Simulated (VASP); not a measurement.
# LiAl6Cu4 (a cell with a defect) in VASP: single point with PBE

Aim: the single point of LiAl6Cu4 (a cell with a defect) with PBE.

Program: VASP 6.6.1. These are calculated values, not measurements. Logs are shortened: lines on timing, memory, paths and dates and some standing lists are left out, and cuts for length are marked.

### Step 1. The cell of the first run

The cell holds a defect, 11 atoms: a = 4.143 Å, b = 5.040 Å, c = 7.175 Å, α = 90.00°, β = 90.00°, γ = 90.00°.

### Step 2. Single point, PBE

File INCAR:

```
PREC = Accurate
ENCUT = 650
EDIFF = 1E-6
ISMEAR = 0
SIGMA = 0.15
LREAL = F
LASPH = T
NELM = 120
ALGO = Normal
ISIF = 2
LWAVE = F
LCHARG = F
GGA = PE
NBANDS = 44
GGA_COMPAT = F
```

File KPOINTS:

```
Automatic mesh
0
Gamma
  8 6 4
```

File POSCAR:

```
LiAl6Cu4
1.0
   -4.1425102960      0.0000000000      0.0000000000
    0.0000000000      0.0000000000     -5.0399463015
    0.0000000000     -7.1750383035      0.0000000000
Al Cu Li
6 4 1
Direct
    0.0000000000      0.0000000000      0.0000000000
    0.5000000000      0.0000000000      0.5000000000
    0.5000000000      0.6487887814      0.1666666667
    0.0000000000      0.6487887814      0.6666666667
    0.0000000000      0.3512112186      0.3333333333
    0.5000000000      0.3512112186      0.8333333333
    0.5000000000      0.1597863010      0.1666666667
    0.0000000000      0.1597863010      0.6666666667
    0.0000000000      0.8402136990      0.3333333333
    0.5000000000      0.8402136990      0.8333333333
    0.4166666667      0.4999776721      0.5833333333
```

Potentials or basis: VASP PAW PBE potentials, release 64 (Al, Cu, Li_sv).

The run is started by

```bash
$ cat potpaw_PBE.64/Al/POTCAR potpaw_PBE.64/Cu/POTCAR potpaw_PBE.64/Li_sv/POTCAR > POTCAR
$ mpirun -np 1 vasp_std > vasp.out
```

OUTCAR:

```text
PREC = Accurate
   ENCUT = 650
   EDIFF = 1E-6
   ISMEAR = 0
   LREAL = F
   LASPH = T
   NELM = 120
   ISIF = 2
   GGA = PE

 ion  position               nearest neighbor table
   1  0.000  0.000  0.000-   8 2.52   9 2.52   7 2.52  10 2.52   7 2.52  10 2.52   4 2.98   5 2.98
                             3 2.98   6 2.98   3 2.98   6 2.98
   2  0.500  0.000  0.500-   7 2.52  10 2.52   9 2.52   8 2.52   8 2.52   9 2.52  11 2.61  11 2.61
                             3 2.98   6 2.98   4 2.98   5 2.98   5 2.98   4 2.98
   3  0.500  0.649  0.167-   7 2.46   7 2.58   9 2.58   9 2.58  10 2.58   5 2.82   5 2.82   6 2.82
                             2 2.98   1 2.98   1 2.98
   4  0.000  0.649  0.667-  11 1.97   8 2.46   8 2.58  10 2.58  10 2.58   9 2.58  11 2.60   6 2.82
                             6 2.82   5 2.82   1 2.98   2 2.98   2 2.98
   5  0.000  0.351  0.333-   9 2.46   9 2.58   7 2.58   7 2.58   8 2.58  11 2.60   3 2.82   3 2.82
                             4 2.82   1 2.98   2 2.98   2 2.98
   6  0.500  0.351  0.833-  11 1.97  10 2.46  10 2.58   8 2.58   8 2.58   7 2.58   4 2.82   4 2.82
                             3 2.82   2 2.98   1 2.98   1 2.98
   7  0.500  0.160  0.167-   3 2.46   2 2.52   1 2.52   1 2.52   3 2.58   5 2.58   5 2.58   6 2.58
[... 5 lines left out ...]
  10  0.500  0.840  0.833-   6 2.46  11 2.51   2 2.52   1 2.52   1 2.52   6 2.58   4 2.58   4 2.58
                             3 2.58
  11  0.417  0.500  0.583-   6 1.97   4 1.97   8 2.51  10 2.51   5 2.60   4 2.60   2 2.61   2 2.61

  LATTYP: Found a simple orthorhombic cell.
 ALAT       =     4.1425102960
 B/A-ratio  =     1.2166406216
 C/A-ratio  =     1.7320508076

  Lattice vectors:

 A1 = (  -4.1425102960,   0.0000000000,   0.0000000000)
 A2 = (   0.0000000000,   0.0000000000,  -5.0399463015)
 A3 = (   0.0000000000,  -7.1750383035,   0.0000000000)

Analysis of symmetry for initial positions (statically):
=====================================================================
 Subroutine PRICEL returns:
 Original cell was already a primitive cell.

 Routine SETGRP: Setting up the symmetry group for a
 simple orthorhombic supercell.

 Subroutine GETGRP returns: Found  1 space group operations
 (whereof  1 operations were pure point group operations)
 out of a pool of  8 trial point group operations.

The static configuration has the point symmetry C_1 .

Analysis of symmetry for dynamics (positions and initial velocities):
=====================================================================
 Subroutine PRICEL returns:
 Original cell was already a primitive cell.

 Routine SETGRP: Setting up the symmetry group for a
 simple orthorhombic supercell.

 Subroutine GETGRP returns: Found  1 space group operations
 (whereof  1 operations were pure point group operations)
 out of a pool of  8 trial point group operations.

The dynamic configuration has the point symmetry C_1 .

 Subroutine INISYM returns: Found  1 space group operations
 (whereof  1 operations are pure point group operations),
 and found     1 'primitive' translations

----------------------------------------------------------------------------------------

                                     Primitive cell

  volume of cell :     149.8007

  direct lattice vectors                    reciprocal lattice vectors
    -4.142510296  0.000000000  0.000000000    -0.241399521  0.000000000  0.000000000
     0.000000000  0.000000000 -5.039946301     0.000000000  0.000000000 -0.198414812
     0.000000000 -7.175038304  0.000000000     0.000000000 -0.139372078  0.000000000

  length of vectors
     4.142510296  5.039946301  7.175038304     0.241399521  0.198414812  0.139372078

  position of ions in fractional coordinates (direct lattice)
     0.000000000  0.000000000  0.000000000
     0.500000000  0.000000000  0.500000000
     0.500000000  0.648788781  0.166666667
     0.000000000  0.648788781  0.666666667
     0.000000000  0.351211219  0.333333333
     0.500000000  0.351211219  0.833333333
     0.500000000  0.159786301  0.166666667
     0.000000000  0.159786301  0.666666667
     0.000000000  0.840213699  0.333333333
     0.500000000  0.840213699  0.833333333
     0.416666667  0.499977672  0.583333333

  ion indices of the primitive-cell ions
   primitive index   ion index
                 1           1
                 2           2
                 3           3
                 4           4
                 5           5
                 6           6
                 7           7
                 8           8
                 9           9
                10          10
                11          11

----------------------------------------------------------------------------------------

 KPOINTS: Automatic mesh

Automatic generation of k-mesh.
 Grid dimensions read from file:
 generate k-points for:    8    6    4

 Generating k-lattice:

  Cartesian coordinates                     Fractional coordinates (reciprocal lattice)
    -0.030174940  0.000000000  0.000000000     0.125000000  0.000000000  0.000000000
     0.000000000  0.000000000 -0.033069135     0.000000000  0.166666667  0.000000000
     0.000000000 -0.034843020  0.000000000     0.000000000  0.000000000  0.250000000

  Length of vectors
     0.030174940  0.033069135  0.034843020

  Shift w.r.t. Gamma in fractional coordinates (k-lattice)
     0.000000000  0.000000000  0.000000000

 Subroutine IBZKPT returns following result:
 ===========================================

 Found    100 irreducible k-points:

 Following reciprocal coordinates:
            Coordinates               Weight
  0.000000  0.000000  0.000000      1.000000
  0.125000  0.000000  0.000000      2.000000
  0.250000  0.000000  0.000000      2.000000
  0.375000  0.000000  0.000000      2.000000
  0.500000  0.000000  0.000000      1.000000
  0.000000  0.166667  0.000000      2.000000
[... 16 lines left out ...]
  0.125000  0.500000  0.000000      2.000000
  0.250000  0.500000  0.000000      2.000000
 [... further k-points ...]
   k-points           NKPTS =    100   k-points in BZ     NKDIM =    100   number of bands    NBANDS=     44
   number of dos      NEDOS =    301   number of ions     NIONS =     11
   total plane-waves  NPLWV =  90720
   dimension x,y,z NGX =    36 NGY =   42 NGZ =   60
   dimension x,y,z NGXF=    72 NGYF=   84 NGZF=  120
   ions per type =               6   4   1
   NGX,Y,Z   is equivalent  to a cutoff of  14.45, 13.85, 13.90 a.u.
   NGXF,Y,Z  is equivalent  to a cutoff of  28.89, 27.71, 27.80 a.u.
 SYSTEM =  unknown system
   PREC   = accura    normal or accurate (medium, high low for compatibility)
   ISTART =      0    job   : 0-new  1-cont  2-samecut
   ICHARG =      2    charge: 1-file 2-atom 10-const
   ISPIN  =      1    spin polarized calculation?
   LNONCOLLINEAR =      F non collinear calculations
   LSORBIT =      F    spin-orbit coupling
   LASPH  =      T    aspherical Exc in radial PAW
   ENCUT  =  650.0 eV  47.77 Ry    6.91 a.u.   8.61 10.48 14.92*2*pi/ulx,y,z
   NELM   =    120;   NELMIN=  2; NELMDL= -5     # of ELM steps
   EDIFF  = 0.1E-05   stopping-criterion for ELM
   LREAL  =      F    real-space projection
   EDIFFG = 0.1E-04   stopping-criterion for IOM
   NSW    =      0    number of steps for IOM
   IBRION =     -1    ionic relax: 0-MD 1-quasi-New 2-CG
   NFREE  =      0    steps in history (QN), initial steepest desc. (CG)
   ISIF   =      2    stress and relaxation
   ISYM   =      2    0-nonsym 1-usesym 2-fastsym
   POTIM  = 0.5000    time-step for ionic-motion
   TEBEG  =    0.0;   TEEND  =   0.0 temperature during run
   PSTRESS=    0.0 pullay stress
   NELECT =      65.0000    total number of electrons
   NUPDOWN=      -1.0000    fix difference up-down
   EMIN   =  10.00;   EMAX   =-10.00  energy-range for DOS
   EFERMI =   0.00;   METHOD = LEGACY
   ISMEAR =     0;   SIGMA  =   0.15  broadening in eV -4-tet -1-fermi 0-gaus
   EFERMI_NEDOS =   21; number of points for ismear=-14 and -15
   IALGO  =     38    algorithm
   IMIX   =      4    mixing-type and parameters
     AMIX     =   0.40;   BMIX     =  1.00
     AMIX_MAG =   1.60;   BMIX_MAG =  1.00
  volume/ion in A,a.u.               =      13.62        91.90
  Fermi-wavevector in a.u.,A,eV,Ry     =   1.239390  2.342108 20.899745  1.536088
  Thomas-Fermi vector in A             =   2.373875
   LORBIT       =      0    0 simple, 1 ext, 2 COOP (PROOUT), +10 PAW based schemes
   GGA     = PE    functional components
   LHFCALC =     F    Hartree Fock is set to
   AEXX    =    0.0000 exact exchange contribution
   IVDW    =     0    specifies the selected vdW correction
   LEPSILON=     F    determine dielectric tensor
   LRPA    =     F    only Hartree local field effects (RPA)
 non-spin polarized calculation
 Gauss-broadening in eV      SIGMA  =   0.15
  energy-cutoff  :      650.00
  volume of cell :      149.80
 maximum number of plane-waves:      5682
 NGX is ok and might be reduce to    36
   NGX = 17   NGY = 21   NGZ = 29

 number of electron      65.0000003 magnetization

 Free energy of the ion-electron system (eV)
  ---------------------------------------------------
  ext. energy  EPLUGINS =         0.00000000
  ---------------------------------------------------
  free energy    TOTEN  =       -39.13881239 eV

  energy without entropy =      -39.10328426  energy(sigma->0) =      -39.12104832

 E-fermi :   8.4964     XC(G=0): -11.0102

 val. band max:        8.4937845530   @ k =   0.3750  -0.1667   0.5000
 cond. band min:       8.4999755442   @ k =   0.0000   0.0000   0.5000
 fundamental gap:      0.0061909913
 Fermi energy:         8.4963753045

 k-point     1 :       0.0000    0.0000    0.0000
  band No.  band energies     occupation
      1     -38.3351      2.00000
      2      -2.6439      2.00000
      3      -0.2073      2.00000
      4       0.4107      2.00000
      5       2.0045      2.00000
      6       2.4559      2.00000
[... 1117 lines left out ...]
     43      13.8405      0.00000
     44      13.9474      0.00000

 [... further k-points ...]

------------------------ aborting loop because EDIFF is reached ----------------------------------------

  FORCE on cell =-STRESS in cart. coord.  units (eV):
  Direction    XX          YY          ZZ          XY          YZ          ZX
  --------------------------------------------------------------------------------------
  -------------------------------------------------------------------------------------
  Total        7.4361905      8.6287367      6.4307253     -0.9934257     -1.2660048     -2.1161652
  in kB       79.5329987     92.2877525     68.7791515    -10.6250805    -13.5404226    -22.6332243
  external PRESSURE =      80.1999676 kB  Pullay stress =       0.0000000 kB

 VOLUME and BASIS-vectors are now :
 -----------------------------------------------------------------------------
  energy-cutoff  :      650.00
  volume of cell :      149.80
      direct lattice vectors                 reciprocal lattice vectors
    -4.142510296  0.000000000  0.000000000    -0.241399521  0.000000000  0.000000000
     0.000000000  0.000000000 -5.039946301     0.000000000  0.000000000 -0.198414812
     0.000000000 -7.175038304  0.000000000     0.000000000 -0.139372078  0.000000000

 POSITION                                       TOTAL-FORCE (eV/Angst)
 -----------------------------------------------------------------------------------
      0.00000      0.00000      0.00000         0.013128     -0.084219      0.006922
     -2.07126     -3.58752      0.00000        -0.042381      0.090410     -0.007520
     -2.07126     -1.19584     -3.26986        -0.047403      0.051070     -0.031599
      0.00000     -4.78336     -3.26986         2.701295     -1.363542     -1.453783
      0.00000     -2.39168     -1.77009         0.255274      0.333667      0.176392
     -2.07126     -5.97920     -1.77009        -0.419718     -3.289570      1.321497
     -2.07126     -1.19584     -0.80531         0.004316      0.043777     -0.027392
      0.00000     -4.78336     -0.80531         0.112822     -0.008971     -0.221048
      0.00000     -2.39168     -4.23463        -0.054477     -0.007727      0.066514
     -2.07126     -5.97920     -4.23463        -0.053910     -0.065053      0.183181
     -1.72605     -4.18544     -2.51986        -2.468947      4.300159     -0.013165
 -----------------------------------------------------------------------------------
    total drift:                                0.000423      0.000020     -0.000107

  FREE ENERGIE OF THE ION-ELECTRON SYSTEM (eV)
  ---------------------------------------------------
  free  energy   TOTEN  =       -39.1388123863 eV

  energy  without entropy=      -39.1032842634  energy(sigma->0) =      -39.12104832
```

Run time: 34 min. Hardware: 1 thread of Intel Xeon 8259CL, shared host; peak memory 0.8 GiB.

Results:

| Quantity | Value |
| --- | --- |
| Free energy | -39.1388 eV |
| Pressure | 8.0 GPa |
| Largest force | 4.959 eV/Å |
| Band gap on the k mesh | zero (an odd number of electrons rules out a gap without spin polarisation) |

Forces in eV/Å, atoms in the order of the input:
```
Al   0.013 -0.084  0.007
Al  -0.042  0.090 -0.008
Al  -0.047  0.051 -0.032
Al   2.701 -1.364 -1.454
Al   0.255  0.334  0.176
Al  -0.420 -3.290  1.321
Cu   0.004  0.044 -0.027
Cu   0.113 -0.009 -0.221
Cu  -0.054 -0.008  0.067
Cu  -0.054 -0.065  0.183
Li  -2.469  4.300 -0.013
```

Stress tensor (GPa, compression positive):
```
 7.95 -1.06 -2.26
-1.06  9.23 -1.35
-2.26 -1.35  6.88
```
